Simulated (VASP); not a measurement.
# ZnCo (P-6m2) in VASP: a series of runs, part 2 of 2

VASP 6.6.1. Earlier steps stand in the parts before.

### Step 3. Single point, PBEsol, collinear spin, ferromagnetic start

This run uses another cell than the first one, of 11.79 Å³/atom, 1.021 times its volume.

File INCAR:

```
SYSTEM = ZnCo
ALGO     = Normal         ! electronic algorithm
EDIFF    = 1E-6           ! SCF threshold, eV
ENCUT    = 520            ! plane-wave cutoff, eV
GGA      = PS             ! functional
ISIF     = 2              ! what is computed and relaxed
ISMEAR   = -1             ! smearing method
ISPIN    = 2              ! spin polarisation
LASPH    = .True.         ! aspherical terms in the spheres
LCHARG   = .True.         ! write CHGCAR
LELF     = .True.         ! ELF
LMAXMIX  = 4              ! l up to which the mixer works
LORBIT   = 11             ! projections on sites
LREAL    = .False.        ! projectors in reciprocal space
LVHAR    = .True.       
LWAVE    = .False.        ! write WAVECAR
MAGMOM   = 0 3.2          ! initial moments
NBANDS   = 22             ! bands
NELM     = 150            ! most SCF steps
PREC     = Accurate       ! precision mode
SIGMA    = 0.1            ! smearing width, eV
```

File KPOINTS:

```
k-points
0
Gamma
  13 13 7
  0 0 0
```

File POSCAR:

```
ZnCo
1.0
    2.5719869237      0.0000000000      0.0000000000
   -1.2859934619      2.2274057997      0.0000000000
    0.0000000000      0.0000000000      4.1153019940
Zn Co
1 1
Direct
    0.6666666667      0.3333333333      0.0000000000
    0.0000000000      0.0000000000      0.5000000000
```

Potentials or basis: VASP PAW PBE potentials, release 64 (Zn, Co).

The run is started by

```
cat potpaw_PBE.64/Zn/POTCAR potpaw_PBE.64/Co/POTCAR > POTCAR
mpirun -np 1 vasp_std > vasp.out
```

OUTCAR:

```text
SYSTEM = ZnCo
   EDIFF = 1E-6
   ENCUT = 520
   GGA = PS
   ISIF = 2
   ISMEAR = -1
   ISPIN = 2
   LASPH = .True.
   LORBIT = 11
   LREAL = .False.
   NELM = 150
   PREC = Accurate

 ion  position               nearest neighbor table
   1  0.667  0.333  0.000-   2 2.54   2 2.54   2 2.54   2 2.54   2 2.54   2 2.54
   2  0.000  0.000  0.500-   1 2.54   1 2.54   1 2.54   1 2.54   1 2.54   1 2.54

  LATTYP: Found a hexagonal cell.
 ALAT       =     2.5719869237
 C/A-ratio  =     1.6000477903

  Lattice vectors:

 A1 = (   2.5719869237,   0.0000000000,   0.0000000000)
 A2 = (  -1.2859934619,   2.2274057997,   0.0000000000)
 A3 = (   0.0000000000,   0.0000000000,   4.1153019940)

Analysis of symmetry for initial positions (statically):
=====================================================================
 Subroutine PRICEL returns:
 Original cell was already a primitive cell.

 Routine SETGRP: Setting up the symmetry group for a
 hexagonal supercell.

 Subroutine GETGRP returns: Found 12 space group operations
 (whereof 12 operations were pure point group operations)
 out of a pool of 24 trial point group operations.

The static configuration has the point symmetry D_3h.

Analysis of symmetry for dynamics (positions and initial velocities):
=====================================================================
 Subroutine PRICEL returns:
 Original cell was already a primitive cell.

 Routine SETGRP: Setting up the symmetry group for a
 hexagonal supercell.

 Subroutine GETGRP returns: Found 12 space group operations
 (whereof 12 operations were pure point group operations)
 out of a pool of 24 trial point group operations.

The dynamic configuration has the point symmetry D_3h.

Analysis of structural, dynamic, and magnetic symmetry:
=====================================================================
 Subroutine PRICEL returns:
 Original cell was already a primitive cell.

 Routine SETGRP: Setting up the symmetry group for a
 hexagonal supercell.

 Subroutine GETGRP returns: Found 12 space group operations
 (whereof 12 operations were pure point group operations)
 out of a pool of 24 trial point group operations.

The overall configuration has the point symmetry D_3h.

 Subroutine INISYM returns: Found 12 space group operations
 (whereof 12 operations are pure point group operations),
 and found     1 'primitive' translations

----------------------------------------------------------------------------------------

                                     Primitive cell

  volume of cell :      23.5760

  direct lattice vectors                    reciprocal lattice vectors
     2.571986924  0.000000000  0.000000000     0.388804465  0.224476384  0.000000000
    -1.285993462  2.227405800  0.000000000     0.000000000  0.448952768  0.000000000
     0.000000000  0.000000000  4.115301994     0.000000000  0.000000000  0.242995533

  length of vectors
     2.571986924  2.571986738  4.115301994     0.448952736  0.448952768  0.242995533

  position of ions in fractional coordinates (direct lattice)
     0.666666667  0.333333333  0.000000000
     0.000000000  0.000000000  0.500000000

  ion indices of the primitive-cell ions
   primitive index   ion index
                 1           1
                 2           2

[... 66 lines left out ...]
   LNONCOLLINEAR =      F non collinear calculations
   LSORBIT =      F    spin-orbit coupling
   LASPH  =      T    aspherical Exc in radial PAW
   ENCUT  =  520.0 eV  38.22 Ry    6.18 a.u.   4.78  4.78  7.65*2*pi/ulx,y,z
   NELM   =    150;   NELMIN=  2; NELMDL= -5     # of ELM steps
   EDIFF  = 0.1E-05   stopping-criterion for ELM
   LREAL  =      F    real-space projection
   EDIFFG = 0.1E-04   stopping-criterion for IOM
   NSW    =      0    number of steps for IOM
   IBRION =     -1    ionic relax: 0-MD 1-quasi-New 2-CG
   NFREE  =      0    steps in history (QN), initial steepest desc. (CG)
   ISIF   =      2    stress and relaxation
   ISYM   =      2    0-nonsym 1-usesym 2-fastsym
   POTIM  = 0.5000    time-step for ionic-motion
   TEBEG  =    0.0;   TEEND  =   0.0 temperature during run
   PSTRESS=    0.0 pullay stress
   NELECT =      21.0000    total number of electrons
   NUPDOWN=      -1.0000    fix difference up-down
   EMIN   =  10.00;   EMAX   =-10.00  energy-range for DOS
   EFERMI =   0.00;   METHOD = LEGACY
   ISMEAR =    -1;   SIGMA  =   0.10  broadening in eV -4-tet -1-fermi 0-gaus
   EFERMI_NEDOS =   21; number of points for ismear=-14 and -15
   IALGO  =     38    algorithm
   IMIX   =      4    mixing-type and parameters
     AMIX     =   0.40;   BMIX     =  1.00
     AMIX_MAG =   1.60;   BMIX_MAG =  1.00
  volume/ion in A,a.u.               =      11.79        79.55
  Fermi-wavevector in a.u.,A,eV,Ry     =   1.575160  2.976621 33.757807  2.481129
  Thomas-Fermi vector in A             =   2.676186
   LORBIT       =     11    0 simple, 1 ext, 2 COOP (PROOUT), +10 PAW based schemes
   GGA     = PS    functional components
   LHFCALC =     F    Hartree Fock is set to
   AEXX    =    0.0000 exact exchange contribution
   IVDW    =     0    specifies the selected vdW correction
   LEPSILON=     F    determine dielectric tensor
   LRPA    =     F    only Hartree local field effects (RPA)
 spin polarized calculation
  energy-cutoff  :      520.00
  volume of cell :       23.58
 maximum number of plane-waves:       647
 NGX is ok and might be reduce to    20
   NGX =  9   NGY =  9   NGZ = 15

 number of electron      20.9999986 magnetization       1.2197390

 Free energy of the ion-electron system (eV)
  ---------------------------------------------------
  ext. energy  EPLUGINS =         0.00000000
  ---------------------------------------------------
  free energy    TOTEN  =        -9.29251002 eV

  energy without entropy =       -9.22171029  energy(sigma->0) =       -9.25711015

 E-fermi :   6.5811     XC(G=0): -13.0976

 val. band max:        6.5807237823   @ k =   0.1538   0.1538   0.2857
 cond. band min:       6.5892033714   @ k =   0.3077  -0.0000   0.4286
 fundamental gap:      0.0084795892
 Fermi energy:         6.5811371858

 spin component 1

 k-point     1 :       0.0000    0.0000    0.0000
  band No.  band energies     occupation
      1      -3.8973      1.00000
      2      -1.4498      1.00000
      3      -0.8941      1.00000
      4      -0.8941      1.00000
      5      -0.2941      1.00000
      6      -0.2941      1.00000
[... 589 lines left out ...]
     21      31.9842      0.00000
     22      33.4900      0.00000

 [... further k-points ...]

 spin component 2

 k-point     1 :       0.0000    0.0000    0.0000
  band No.  band energies     occupation
      1      -3.9023      1.00000
      2      -1.4561      1.00000
      3      -0.8989      1.00000
      4      -0.8989      1.00000
      5      -0.2965      1.00000
      6      -0.2965      1.00000
[... 589 lines left out ...]
     21      32.0292      0.00000
     22      33.5769      0.00000

 [... further k-points ...]

------------------------ aborting loop because EDIFF is reached ----------------------------------------

  FORCE on cell =-STRESS in cart. coord.  units (eV):
  Direction    XX          YY          ZZ          XY          YZ          ZX
  --------------------------------------------------------------------------------------
  -------------------------------------------------------------------------------------
  Total       -0.3441702     -0.3441701     -0.2370872      0.0000000      0.0000000      0.0000000
  in kB      -23.3891251    -23.3891206    -16.1119776      0.0000000      0.0000000      0.0000000
  external PRESSURE =     -20.9634077 kB  Pullay stress =       0.0000000 kB

 VOLUME and BASIS-vectors are now :
 -----------------------------------------------------------------------------
  energy-cutoff  :      520.00
  volume of cell :       23.58
      direct lattice vectors                 reciprocal lattice vectors
     2.571986924  0.000000000  0.000000000     0.388804465  0.224476384  0.000000000
    -1.285993462  2.227405800  0.000000000     0.000000000  0.448952768  0.000000000
     0.000000000  0.000000000  4.115301994     0.000000000  0.000000000  0.242995533

 POSITION                                       TOTAL-FORCE (eV/Angst)
 -----------------------------------------------------------------------------------
      1.28599      0.74247      0.00000         0.000000      0.000000      0.000000
      0.00000      0.00000      2.05765        -0.000000      0.000000      0.000000
 -----------------------------------------------------------------------------------
    total drift:                               -0.000002      0.000001      0.000000

  FREE ENERGIE OF THE ION-ELECTRON SYSTEM (eV)
  ---------------------------------------------------
  free  energy   TOTEN  =        -9.2925100201 eV

  energy  without entropy=       -9.2217102876  energy(sigma->0) =       -9.25711015

 total charge

# of ion       s       p       d       tot
------------------------------------------
    1        0.630   0.603   9.748  10.981
    2        0.435   0.463   7.296   8.194
--------------------------------------------------
tot          1.065   1.066  17.044  19.175

 magnetization (x)

# of ion       s       p       d       tot
------------------------------------------
    1       -0.010  -0.021  -0.001  -0.032
    2       -0.004  -0.023   1.308   1.281
--------------------------------------------------
tot         -0.014  -0.044   1.307   1.249
```

Wall time 37 s (1 thread of Intel Xeon 6975P-C (Granite Rapids), shared host); peak memory 0.19 GiB.

Results:

- Free energy: -9.2925 eV
- Pressure: -2.1 GPa
- Net moment: 1.22 μB per cell
- Site moments: Zn -0.03; Co +1.28 μB
- Valence electrons inside the program's atomic spheres: Zn 10.98; Co 8.19

Stress tensor (GPa, compression positive):
```
-2.34  0.00  0.00
 0.00 -2.34  0.00
 0.00  0.00 -1.61
```

Caveat: the PAW data sets were made with another functional, which shifts forces and pressure a little.

### Step 4. Single point, PBEsol, collinear spin, ferromagnetic start

This run uses another cell than the first one, of 12.03 Å³/atom, 1.043 times its volume.

File INCAR:

```
ALGO     = Normal         # electronic algorithm
EDIFF    = 1E-6           # SCF threshold, eV
ENCUT    = 520            # plane-wave cutoff, eV
GGA      = PS             # functional
ISIF     = 2              # what is computed and relaxed
ISMEAR   = -1             # smearing method
ISPIN    = 2              # spin polarisation
LASPH    = T              # aspherical terms in the spheres
LCHARG   = F              # write CHGCAR
LMAXMIX  = 4              # l up to which the mixer works
LORBIT   = 11             # projections on sites
LREAL    = F              # projectors in reciprocal space
LWAVE    = F              # write WAVECAR
MAGMOM   = 0 3.2          # initial moments
NBANDS   = 22             # bands
NELM     = 150            # most SCF steps
PREC     = Accurate       # precision mode
SIGMA    = 0.1            # smearing width, eV
```

File KPOINTS:

```
k-points
0
Gamma
  13 13 7
```

File POSCAR:

```
ZnCo
1.0
    2.5897253251      0.0000000000      0.0000000000
   -1.2948626626      2.2427677045      0.0000000000
    0.0000000000      0.0000000000      4.1436842839
Zn Co
1 1
Direct
    0.6666666667      0.3333333333      0.0000000000
    0.0000000000      0.0000000000      0.5000000000
```

The run is started by

```
cat potpaw_PBE.64/Zn/POTCAR potpaw_PBE.64/Co/POTCAR > POTCAR
mpirun -np 1 vasp_std > vasp.out
```

It took 37 s on 1 thread of Intel Xeon 6975P-C (Granite Rapids), shared host; peak memory 0.2 GiB.

The run converged. Its results:

```
Free energy                                           : -9.2814 eV
Pressure                                              : -5.1 GPa
Net moment                                            : 1.25 μB per cell
Site moments                                          : Zn -0.03; Co +1.32 μB
Valence electrons inside the program's atomic spheres : Zn 10.95; Co 8.16
```

Stress tensor (GPa, compression positive):
```
-5.29  0.00  0.00
 0.00 -5.29  0.00
 0.00  0.00 -4.69
```

Levels at points of the mesh, in eV from the Fermi level:
Spin up:
```csv
k point,band 9,band 10,band 11,band 12,band 13,band 14
"(0.00, 0.00, 0.00)",-2.05,-1.60,-1.18,-1.18,3.36,19.69
```
Spin down:
```
           k point  band 7  band 8  band 9  band 10  band 11  band 12  band 13  band 14
(0.00, 0.00, 0.00)   -2.85   -1.62   -0.75    -0.75     0.34     0.34     3.86    19.74
```

Caveat: the PAW data sets were made with another functional, which shifts forces and pressure a little.

### Step 5. Single point, PBEsol, collinear spin, ferromagnetic start

This run uses another cell than the first one, of 12.28 Å³/atom, 1.064 times its volume.

File INCAR:

```
SYSTEM = ZnCo
ALGO = Normal
EDIFF = 1E-7
ENCUT = 520
GGA = PS
ISIF = 2
ISMEAR = -1
ISPIN = 2
LASPH = .True.
LCHARG = .False.
LMAXMIX = 4
LORBIT = 11
LREAL = .False.
LWAVE = .False.
MAGMOM = 0 3.2
NBANDS = 22
NELM = 150
PREC = Accurate
SIGMA = 0.1
```

File KPOINTS:

```
k-points
0
Gamma
  13 13 7
  0 0 0
```

File POSCAR:

```
ZnCo
1.0
    2.6072240000      0.0000000000      0.0000000000
   -1.3036120000      2.2579220000      0.0000000000
    0.0000000000      0.0000000000      4.1716830000
Zn Co
1 1
Direct
    0.6666666667      0.3333333333      0.0000000000
    0.0000000000      0.0000000000      0.5000000000
```

The run is started by

```
cat potpaw_PBE.64/Zn/POTCAR potpaw_PBE.64/Co/POTCAR > POTCAR
mpirun -np 1 vasp_std > vasp.out
```

It took 39 s on 1 thread of Intel Xeon 6975P-C (Granite Rapids), shared host; peak memory 0.2 GiB.

It converged, with:

```yaml
Free_energy: -9.2616 eV
Pressure: -7.7 GPa
Net_moment: 1.29 μB per cell
Site_moments: Zn -0.03; Co +1.36 μB
Valence_electrons_inside_the_program's_atomic_spheres: Zn 10.93; Co 8.12
```

Stress tensor (GPa, compression positive):
```
-7.90  0.00  0.00
 0.00 -7.90  0.00
 0.00  0.00 -7.41
```

Levels at points of the mesh, in eV from the Fermi level:
Spin up:
```
           k point  band 7  band 8  band 9  band 10  band 11  band 12  band 13  band 14  band 15  band 16
(0.00, 0.00, 0.00)   -3.44   -2.05   -2.05    -1.56    -1.22    -1.22     3.23    19.37    19.37    20.04
```
Spin down:
```csv
k point,band 8,band 9,band 10,band 11,band 12,band 13
"(0.00, 0.00, 0.00)",-1.58,-0.72,-0.72,0.35,0.35,3.74
```

Caveat: the PAW data sets were made with another functional, which shifts forces and pressure a little.

### Step 6. Single point, PBEsol, collinear spin, ferromagnetic start

This run uses another cell than the first one, of 12.52 Å³/atom, 1.085 times its volume.

File INCAR:

```
SYSTEM = ZnCo
  ALGO = Normal
  EDIFF = 1E-6
  ENCUT = 520
  GGA = PS
  ISIF = 2
  ISMEAR = -1
  ISPIN = 2
  LASPH = .TRUE.
  LCHARG = .TRUE.
  LELF = .TRUE.
  LMAXMIX = 4
  LORBIT = 11
  LREAL = .FALSE.
  LVHAR = .TRUE.
  LWAVE = .FALSE.
  MAGMOM = 0 3.2
  NBANDS = 22
  NELM = 150
  PREC = Accurate
  SIGMA = 0.1
```

File KPOINTS:

```
k-points
0
G
  13 13 7
  0 0 0
```

File POSCAR:

```
ZnCo
1.0
    2.6244908873      0.0000000000      0.0000000000
   -1.3122454437      2.2728755616      0.0000000000
    0.0000000000      0.0000000000      4.1993108449
Zn Co
1 1
Direct
    0.6666666667      0.3333333333      0.0000000000
    0.0000000000      0.0000000000      0.5000000000
```

Potentials or basis: VASP PAW PBE potentials, release 64 (Zn, Co).

The run is started by

```
cat potpaw_PBE.64/Zn/POTCAR potpaw_PBE.64/Co/POTCAR > POTCAR
mpirun -np 1 vasp_std > vasp.out
```

Run time: 40 s. Hardware: 1 thread of Intel Xeon 6975P-C (Granite Rapids), shared host; peak memory 0.2 GiB.

Results (log left out):

```
Free energy                                           : -9.2343 eV
Pressure                                              : -10.0 GPa
Net moment                                            : 1.33 μB per cell
Site moments                                          : Zn -0.03; Co +1.40 μB
Valence electrons inside the program's atomic spheres : Zn 10.90; Co 8.09
```

Stress tensor (GPa, compression positive):
```
-10.15   0.00   0.00
  0.00 -10.15   0.00
  0.00   0.00  -9.75
```

Levels at points of the mesh, in eV from the Fermi level:
Spin up:
```
           k point  band 8  band 9  band 10  band 11  band 12  band 13  band 14  band 15
(0.00, 0.00, 0.00)   -2.06   -2.06    -1.52    -1.26    -1.26     3.11    19.07    19.07
```
Spin down:
| k point | band 6 | band 7 | band 8 | band 9 | band 10 | band 11 | band 12 | band 13 | band 14 | band 15 |
| --- | --- | --- | --- | --- | --- | --- | --- | --- | --- | --- |
| (0.00, 0.00, 0.00) | -6.79 | -2.74 | -1.54 | -0.69 | -0.69 | 0.35 | 0.35 | 3.63 | 19.12 | 19.12 |

Caveat: the PAW data sets were made with another functional, which shifts forces and pressure a little.

### Step 7. The runs side by side

| cell | gap on the mesh (eV) | pressure (GPa) | moment (μB) |
| --- | --- | --- | --- |
| a = 2.554, b = 2.554, c = 4.087 Å, angles 90.0, 90.0, 120.0°, 2 atoms | none | 1.3 | 1.18 |
| a = 2.572, b = 2.572, c = 4.115 Å, angles 90.0, 90.0, 120.0°, 2 atoms | none | -2.1 | 1.22 |
| a = 2.590, b = 2.590, c = 4.144 Å, angles 90.0, 90.0, 120.0°, 2 atoms | none | -5.1 | 1.25 |
| a = 2.607, b = 2.607, c = 4.172 Å, angles 90.0, 90.0, 120.0°, 2 atoms | none | -7.7 | 1.29 |
| a = 2.624, b = 2.624, c = 4.199 Å, angles 90.0, 90.0, 120.0°, 2 atoms | none | -10.0 | 1.33 |

Alike in all rows: task single point; level PBEsol; potentials or basis VASP PAW PBE potentials, release 64 (Zn, Co); spin collinear, ferromagnetic start; k mesh 13 × 13 × 7; cutoff (eV) 520; smearing fermi-dirac 0.1 eV.

Caveats: the PAW data sets were made with another functional, which shifts forces and pressure a little.

Total energies depend on the potentials used, so only differences within one code and one set of settings carry meaning.
